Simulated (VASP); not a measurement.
# HfC: vacuum levels of a slab or layer

HfC, slab, 6 atoms in the cell. R2SCAN; PAW potentials Hf_pv, C (PBE set).

Crystal: HfC, Fm-3m; Vacuum (Å): 25; k-point spacing in the plane (1/Å): 0.3; Face: (1 1 1); Atomic planes: 6; Dipole correction: yes; Starting cell: bulk cell relaxed first with the same functional.

## Input

INCAR:
```
PREC     = Accurate       # precision mode
ENCUT    = 525            # plane-wave cutoff, eV
EDIFF    = 1E-6           # SCF threshold, eV
ISMEAR   = 0              # smearing method
SIGMA    = 0.1            # smearing width, eV
LREAL    = False          # projectors in reciprocal space
LASPH    = True           # aspherical terms in the spheres
ALGO     = Normal         # electronic algorithm
NELM     = 150            # most SCF steps
LWAVE    = False          # write WAVECAR
LCHARG   = False          # write CHGCAR
METAGGA  = R2SCAN         # meta-GGA
LMIXTAU  = True         
KPAR     = 4            
LVHAR    = True         
LVACPOTAV= True         
LDIPOL   = True         
IDIPOL   = 3            
DIPOL    = 0.5 0.5 0.5  
AMIN     = 0.01          
```

KPOINTS:
```
Automatic mesh
0
Gamma
  8 8 1
  0 0 0
```

POSCAR:
```
HfC
1.0
    3.2763620962      0.0000000000      0.0000000000
   -1.6381810482      2.8374128073      0.0000000000
    0.0000000000      0.0000000000     31.6878461231
Hf C
3 3
Direct
    0.1666666667      0.5833333333      0.3944730087
    0.8333333334      0.9166666667      0.4788946018
    0.5000000000      0.2500000000      0.5633161948
    0.5000000000      0.2500000000      0.4366838052
    0.1666666667      0.5833333333      0.5211053982
    0.8333333334      0.9166666666      0.6055269913
```

Commands:
```
cat potpaw_PBE.64/Hf_pv/POTCAR potpaw_PBE.64/C/POTCAR > POTCAR
mpirun -np 4 vasp_std > vasp.out
```

## Result

- Work function, upper and lower face (eV): 7.14, 4.57
- Gap on the mesh (eV): 0.00

Work function: 7.14 eV on the upper face and 4.57 eV on the lower.

VASP 6.6.1 took 1001 s on 4 cores (Intel Xeon Platinum 8259CL @ 2.50GHz (Skylake/Cascade Lake)), a shared host.
